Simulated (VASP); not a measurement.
GaSn3:

```
CELL_PARAMETERS angstrom
-2.27240 2.27240 4.91073
2.27240 -2.27240 4.91073
2.27240 2.27240 -4.91073
ATOMIC_POSITIONS crystal
Sn 0.50000 0.50000 0.00000
Sn 0.25000 0.75000 0.50000
Sn 0.75000 0.25000 0.50000
Ga 0.00000 0.00000 0.00000
```

The cell comes from a database or a generator and needn't be the stable form of this composition.

| Quantity | Value |
| --- | --- |
| Program | VASP 6.6.1 |
| Task | relaxation of cell and atoms |
| Functional | LDA |
| Potentials or basis | VASP PAW LDA potentials, release 64 (Sn_d, Ga_d) |
| Cutoff | 600 eV |
| k mesh | 6 × 6 × 6 |
| Occupations | fermi-dirac, width 0.05 eV |
| Spin | no spin polarisation |

At the start: pressure -2.6 GPa; volume 25.36 Å³/atom.

Question: How do energy, volume and symmetry change on relaxing?

Answer: Over 10 steps the energy falls by 19.6 meV/atom and the volume is 24.06 Å³/atom (-5.1 %); space group I4/mmm (No. 139, to 0.05 Å).

The path:
| step | energy change (eV) | largest force (eV/Å) | pressure (GPa) | volume (Å³) |
| --- | --- | --- | --- | --- |
| 1 | 0.0000 | 0.0000 | -2.64 | 101.43 |
| 2 | -0.0519 | 0.0000 | 0.56 | 95.41 |
| 3 | -0.0523 | 0.0000 | 0.25 | 95.90 |
| 4 | -0.0623 | 0.0000 | 0.31 | 95.80 |
| 5 | -0.0741 | 0.0000 | 0.37 | 95.61 |
| 6 | -0.0631 | 0.0000 | 0.93 | 95.11 |
| 7 | -0.0769 | 0.0000 | 0.51 | 95.44 |
| 8 | -0.0771 | 0.0000 | 0.47 | 95.48 |
| 9 | -0.0773 | 0.0000 | -0.41 | 96.93 |
| 10 | -0.0782 | 0.0000 | -0.01 | 96.24 |

Final structure:
```yaml
crystal:
  lattice:
    - [-2.18475, 2.18475, 5.04064]
    - [2.18475, -2.18475, 5.04064]
    - [2.18475, 2.18475, -5.04064]
  atoms:
    - { symbol: Sn, position: [0.50000, 0.50000, 0.00000] }
    - { symbol: Sn, position: [0.25000, 0.75000, 0.50000] }
    - { symbol: Sn, position: [0.75000, 0.25000, 0.50000] }
    - { symbol: Ga, position: [0.00000, 0.00000, 0.00000] }
```

Time and hardware: the LDA cell relaxation behind this (4 atoms in its input) took 38 min of wall time on one MPI rank of Intel Xeon Platinum 8375C (Ice Lake). The command was `mpirun -np 1 vasp_std > vasp.out`. The host was shared with other jobs.
